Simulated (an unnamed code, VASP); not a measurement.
# Cross-check of ZrGeTe between VASP and the unnamed code

Wanted: the spread between two codes on one cell, functional and k mesh. The cell is taken from a series of runs on this material, whose earlier steps may have relaxed, scaled, displaced or heated it; both programs get it as it stands.

Main program and level: unnamed code; plane waves, with VASP 6.6.1 beside it; PBEsol.

### 1. Set-up

It takes space group P4/nmm (No. 129, tetragonal). Conventional cell: a = 3.850 Å, b = 3.850 Å, c = 8.526 Å, α = 90.00°, β = 90.00°, γ = 90.00°. Nearest to Zr lie 4 Ge at 2.86 Å and 5 Te at 2.94 to 3.16 Å. Nearest to Ge lie 4 Ge at 2.72 Å and 4 Zr at 2.86 Å. Nearest to Te lie 5 Zr at 2.94 to 3.16 Å. Farther neighbours and most contacts between anions are not listed.

### 2. VASP: relaxation of cell and atoms, PBEsol

The relaxed volume is the usual yardstick between codes: in a stiff, nearly cubic crystal its relative difference is about their pressure difference at one cell divided by the bulk modulus.

Lines of VASP's logs that name or quote its potential files are left out.

File INCAR:

```
SYSTEM = ZrGeTe
PREC = Accurate
ENCUT = 500
EDIFF = 1E-07
NELM = 120
ISMEAR = 1
SIGMA = 0.2
LREAL = .FALSE.
ALGO = Normal
GGA = PS
NBANDS = 39
LASPH = .TRUE.
LORBIT = 11
LWAVE = .FALSE.
LCHARG = .FALSE.
ISIF = 3
IBRION = 2
NSW = 80
EDIFFG = -0.005
GGA_COMPAT = .FALSE.
NELMIN = 4
KPAR = 2
```

File POSCAR:

```
ZrGeTe
1.0
    3.8504140000      0.0000000000      0.0000000000
    0.0000000000      3.8504140000      0.0000000000
    0.0000000000      0.0000000000      8.5261200000
Zr Ge Te
2 2 2
Direct
    0.0000000000      0.5000000000      0.2486976491
    0.5000000000      0.0000000000      0.7513023509
    0.0000000000      0.0000000000      0.0000000000
    0.5000000000      0.5000000000      0.0000000000
    0.0000000000      0.5000000000      0.6198011522
    0.5000000000      0.0000000000      0.3801988478
```

File KPOINTS:

```
Automatic mesh
0
Gamma
8 8 3
0 0 0
```

PAW data sets: Zr_sv, Ge_d and Te (PBE family, release 64).

On the command line:

```sh
$ mpirun -np 2 vasp_std
```

Numbers of over 12 decimals in the logs are rounded to 6 here.

Output:

```text
[banner, memory and clock lines left out]
running    2 mpi-ranks, on    1 nodes
 distrk:  each k-point on    1 cores,    2 groups
 distr:  one band on    1 cores,    1 groups

 POSCAR found type information on POSCAR ZrGeTe
 POSCAR found :  3 types and       6 ions
|                                                                             |
|               ----> ADVICE to this user running VASP <----                  |
|                                                                             |
|     You enforced a specific xc type in the INCAR file but a different       |
|     [... a line on the potential file left out ...]
|     I HOPE YOU KNOW WHAT YOU ARE DOING!                                     |
|                                                                             |

 LDA part: xc-table for (Slater+PW92), standard interpolation
 POSCAR, INCAR and KPOINTS ok, starting setup
 FFT: planning ... GRIDC
 FFT: planning ... GRID_SOFT
 FFT: planning ... GRID
 WAVECAR not read
 entering main loop
       N       E                     dE             d eps       ncg     rms          rms(c)
DAV:   1     0.737824304360E+03    0.73782E+03   -0.29224E+04  2905   0.306E+03
DAV:   2     0.843046844742E+02   -0.65352E+03   -0.63046E+03  2412   0.888E+02
DAV:   3    -0.317836755353E+02   -0.11609E+03   -0.11187E+03  3063   0.208E+02
DAV:   4    -0.416662483611E+02   -0.98826E+01   -0.97527E+01  3376   0.613E+01
DAV:   5    -0.423824676542E+02   -0.71622E+00   -0.71535E+00  3686   0.137E+01    0.194E+01
DAV:   6    -0.403574406970E+02    0.20250E+01   -0.71255E+00  3826   0.236E+01    0.800E+00
DAV:   7    -0.403311096844E+02    0.26331E-01   -0.94540E-01  3041   0.646E+00    0.315E+00
DAV:   8    -0.403180157987E+02    0.13094E-01   -0.94394E-02  3602   0.224E+00    0.767E-01
DAV:   9    -0.403168991882E+02    0.11166E-02   -0.14808E-02  3520   0.105E+00    0.402E-01
DAV:  10    -0.403166928486E+02    0.20634E-03   -0.20343E-03  3234   0.311E-01    0.731E-02
DAV:  11    -0.403166426029E+02    0.50246E-04   -0.30012E-04  3400   0.151E-01    0.259E-02
DAV:  12    -0.403166421590E+02    0.44388E-06   -0.19638E-05  3308   0.356E-02    0.938E-03
DAV:  13    -0.403166410898E+02    0.10692E-05   -0.18051E-06  3208   0.781E-03    0.353E-03
DAV:  14    -0.403166410520E+02    0.37820E-07   -0.27680E-07  2222   0.371E-03
   1 F= -.40316641E+02 E0= -.40316231E+02  d E =-.403166E+02
[... from here on, the cycles between the ionic steps are left out ...]
   2 F= -.40318631E+02 E0= -.40318359E+02  d E =-.198970E-02
   3 F= -.40319195E+02 E0= -.40319116E+02  d E =-.255382E-02
   4 F= -.40319792E+02 E0= -.40319729E+02  d E =-.597199E-03
   5 F= -.40319793E+02 E0= -.40319730E+02  d E =-.598020E-03
   6 F= -.40320035E+02 E0= -.40320047E+02  d E =-.241839E-03
   7 F= -.40320064E+02 E0= -.40320056E+02  d E =-.271361E-03
   8 F= -.40320126E+02 E0= -.40320133E+02  d E =-.616218E-04
   9 F= -.40320151E+02 E0= -.40320182E+02  d E =-.868014E-04
 curvature:  -1.29 expect dE=-0.742E-05 dE for cont linesearch -0.229E-05
 ZBRENT: interpolating
 opt :   2.6044  next Energy=   -40.320154 (dE=-0.894E-04)
 bond charge predicted
       N       E                     dE             d eps       ncg     rms          rms(c)
DAV:   1    -0.403201532597E+02   -0.21293E-05   -0.37324E-04  2410   0.790E-02    0.964E-03
DAV:   2    -0.403201539366E+02   -0.67694E-06   -0.18061E-05  2867   0.191E-02    0.605E-03
DAV:   3    -0.403201537880E+02    0.14861E-06   -0.88523E-07  2675   0.540E-03    0.446E-03
DAV:   4    -0.403201536773E+02    0.11073E-06   -0.18968E-07  2077   0.296E-03    0.173E-03
DAV:   5    -0.403201537328E+02   -0.55556E-07   -0.61905E-08  1416   0.147E-03
  10 F= -.40320154E+02 E0= -.40320179E+02  d E =-.894793E-04
 curvature:  -1.47 expect dE=-0.278E-05 dE for cont linesearch -0.157E-10
 trial: gam= 0.05801 g(F)=  0.989E-06 g(S)=  0.899E-06 ort =-0.290E-07 (trialstep = 0.143E+01)
 search vector abs. value=  0.215E-05
 reached required accuracy - stopping structural energy minimisation
```

OUTCAR, selected parts (step 2):

```text
ion  position               nearest neighbor table
   1  0.000  0.500  0.249-   3 2.86   4 2.86   3 2.86   4 2.86   6 2.94   6 2.94   6 2.94   6 2.94
                             5 3.16
   2  0.500  0.000  0.751-   3 2.86   4 2.86   4 2.86   3 2.86   5 2.94   5 2.94   5 2.94   5 2.94
                             6 3.16
   3  0.000  0.000  0.000-   4 2.72   4 2.72   4 2.72   4 2.72   2 2.86   2 2.86   1 2.86   1 2.86

  LATTYP: Found a simple tetragonal cell.
 ALAT       =     3.8504140000
 C/A-ratio  =     2.2143385101

 Subroutine GETGRP returns: Found 16 space group operations
 (whereof  8 operations were pure point group operations)

The static configuration has the point symmetry D_2d.
 The point group associated with its full space group is D_4h.

 Found     30 irreducible k-points:

   k-points           NKPTS =     30   k-points in BZ     NKDIM =     30   number of bands    NBANDS=     39

   dimension x,y,z NGX =    28 NGY =   28 NGZ =   64
   dimension x,y,z NGXF=    56 NGYF=   56 NGZF=  128

   ENCUT  =  500.0 eV  36.75 Ry    6.06 a.u.   7.02  7.02 15.55*2*pi/ulx,y,z

   NELECT =      64.0000    total number of electrons

 k-points in reciprocal lattice and weights: Automatic mesh
   0.00000000  0.00000000  0.00000000       0.005
   0.12500000  0.00000000  0.00000000       0.021
   0.25000000  0.00000000  0.00000000       0.021
   0.37500000  0.00000000  0.00000000       0.021
   0.50000000  0.00000000  0.00000000       0.010
   0.12500000  0.12500000  0.00000000       0.021
   0.25000000  0.12500000  0.00000000       0.042
   0.37500000  0.12500000  0.00000000       0.042
   0.50000000  0.12500000  0.00000000       0.021
[...]
0.50000000  0.37500000  0.33333333       0.042
   0.50000000  0.50000000  0.33333333       0.010

 average (electrostatic) potential at core
       1 -74.6280       2 -74.6280       3 -69.3227       4 -69.3227       5 -85.2642
       6 -85.2642

 E-fermi :   9.3908

 k-point     1 :       0.0000    0.0000    0.0000
  band No.  band energies     occupation
    ...
     30       8.3429      2.00000
     31       8.3429      2.00000
     32       9.1169      2.06565
     33       9.2000      2.03935
     34       9.3009      1.68216
     35      10.4779     -0.00000
     36      10.5695     -0.00000
     37      10.9491     -0.00000
     38      10.9491     -0.00000
     39      12.6068     -0.00000

 k-point     2 :       0.1250    0.0000    0.0000
  band No.  band energies     occupation
    ...
     28       6.9760      2.00000
     29       7.2821      2.00000
     30       8.0730      2.00000
     31       8.2032      2.00000
     32       9.2265      1.99076
     33       9.5339      0.06963
     34       9.8150     -0.01061
     35      10.1219     -0.00000
     36      10.5647     -0.00000
     37      10.6592     -0.00000
    ...

 k-point     3 :       0.2500    0.0000    0.0000
  band No.  band energies     occupation
    ...
     28       7.2328      2.00000
     29       7.4879      2.00000
     30       7.7391      2.00000
     31       8.1761      2.00000
     32       9.0652      2.04355
     33       9.9225     -0.00111
     34      10.1895     -0.00000
     35      10.2486     -0.00000
     36      10.9448     -0.00000
     37      10.9799     -0.00000
    ...

  Total       -0.0070562     -0.0070562      0.0035031      0.0000000      0.0000000     -0.0000000
  in kB       -0.0893042     -0.0893042      0.0443359      0.0000000      0.0000000     -0.0000000
  external PRESSURE =      -0.0447575 kB  Pullay stress =       0.0000000 kB

  energy-cutoff  :      500.00
  volume of cell :      126.59
      direct lattice vectors                 reciprocal lattice vectors
     3.834351772  0.000000000  0.000000000     0.260800276  0.000000000  0.000000000
     0.000000000  3.834351772  0.000000000     0.000000000  0.260800276  0.000000000
    -0.000000000  0.000000000  8.610421373    -0.000000000  0.000000000  0.116138335

 POSITION                                       TOTAL-FORCE (eV/Angst)
 -----------------------------------------------------------------------------------
     -0.00000      1.91718      2.13027         0.000000     -0.000000     -0.003200
      1.91718      0.00000      6.48015        -0.000000      0.000000      0.003200
      0.00000      0.00000      0.00000        -0.000000     -0.000000      0.000000
      1.91718      1.91718      0.00000         0.000000      0.000000      0.000000
     -0.00000      1.91718      5.34477        -0.000000      0.000000      0.000103
      1.91718      0.00000      3.26566         0.000000     -0.000000     -0.000103
 -----------------------------------------------------------------------------------
    total drift:                                0.000000      0.000000     -0.000000

  FREE ENERGIE OF THE ION-ELECTRON SYSTEM (eV)
  ---------------------------------------------------
  free  energy   TOTEN  =       -40.3201537328 eV

  energy  without entropy=      -40.3202293865  energy(sigma->0) =      -40.32017895

 reached required accuracy - stopping structural energy minimisation

 total charge
# of ion       s       p       d       tot
------------------------------------------
    1        2.147   5.970   1.677   9.794
    2        2.147   5.970   1.677   9.794
    3        1.139   1.212  10.030  12.382
    4        1.139   1.212  10.030  12.382
    5        1.360   2.055   0.058   3.473
    6        1.360   2.055   0.058   3.473
--------------------------------------------------
tot          9.293  18.475  23.529  51.297

[... 3 further parts left out ...]
```

CONTCAR:

```
ZrGeTe
   1.00000000000000
     3.8343517715824076    0.0000000000000000    0.0000000000000000
     0.0000000000000000    3.8343517715824076    0.0000000000000000
    -0.0000000000000000    0.0000000000000000    8.6104213725276058
  Zr              Ge              Te
     2     2     2
Direct
     0.0000000000000000    0.5000000000000000    0.2474061353137005
     0.5000000000000000    0.0000000000000000    0.7525938646862996
     0.0000000000000000    0.0000000000000000    0.0000000000000000
     0.5000000000000000    0.5000000000000000    0.0000000000000000
     0.0000000000000000    0.5000000000000000    0.6207322347566275
     0.5000000000000000    0.0000000000000000    0.3792677652433724
```

(Part 1 of 2 ends here.)

[Lines on the potential files, build, host, timing and source positions are cut from VASP's logs without a mark.]

[Logs are printed without paths, hosts, clocks, repeated set-up lines and the standing remarks that a program may print on its own settings, such as how far it seeks lower states.]

[Hosts, paths, dates, database ids (printed as entryN), source tags and the programs' standing remarks are cut or masked in the printed files.]

[VASP runs that did not converge can be left out without a line of their own.]
